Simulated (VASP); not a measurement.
The system is LuAs.

```xyz
2
Lattice="0.0000 2.8382 2.8382 2.8382 0.0000 2.8382 2.8382 2.8382 0.0000" Properties=species:S:1:pos:R:3 pbc="T T T"
Lu    2.8382    2.8382    2.8382
As    0.0000    0.0000    0.0000
```

The cell is a database's computed one.

```yaml
Program: VASP 6.6.1
Task: relaxation of cell and atoms
Functional: vdW-DF
Potentials_or_basis: VASP PAW PBE potentials, release 64 (Lu, As)
Cutoff: 600 eV
k_mesh: 8 × 8 × 8
Occupations: fermi-dirac, width 0.05 eV
Spin: no spin polarisation
```

At the start: pressure 4.5 GPa; volume 22.86 Å³/atom.

Problem. How do energy, volume and symmetry change on relaxing?

Solution. Over 6 steps the energy falls by 17.9 meV/atom and the volume is 24.19 Å³/atom (+5.8 %); space group Fm-3m (No. 225, to 0.05 Å).

The path:
```tsv
step	energy change (eV)	largest force (eV/Å)	pressure (GPa)	volume (Å³)
1	0.0000	0.0000	4.53	45.73
2	0.1389	0.0000	-2.42	50.14
3	0.0254	0.0000	-0.45	48.48
4	0.0255	0.0000	0.10	48.21
5	0.0254	0.0000	0.65	48.26
6	-0.0359	0.0000	-0.05	48.39
```

Final structure:
```
Lu As
1.0
     0.00000    2.89221    2.89221
     2.89221    0.00000    2.89221
     2.89221    2.89221    0.00000
Lu As
1 1
Direct
  0.50000 0.50000 0.50000
  0.00000 0.00000 0.00000
```

Caveat: the PAW data sets were made with another functional, which shifts forces and pressure a little.

The vdW-DF cell relaxation behind this (2 atoms in its input) took 7.7 min of wall time on one MPI rank of AMD EPYC 9R45 (Zen 5). Launch command: `mpirun -np 1 vasp_std > vasp.out`. The host was shared with other jobs.
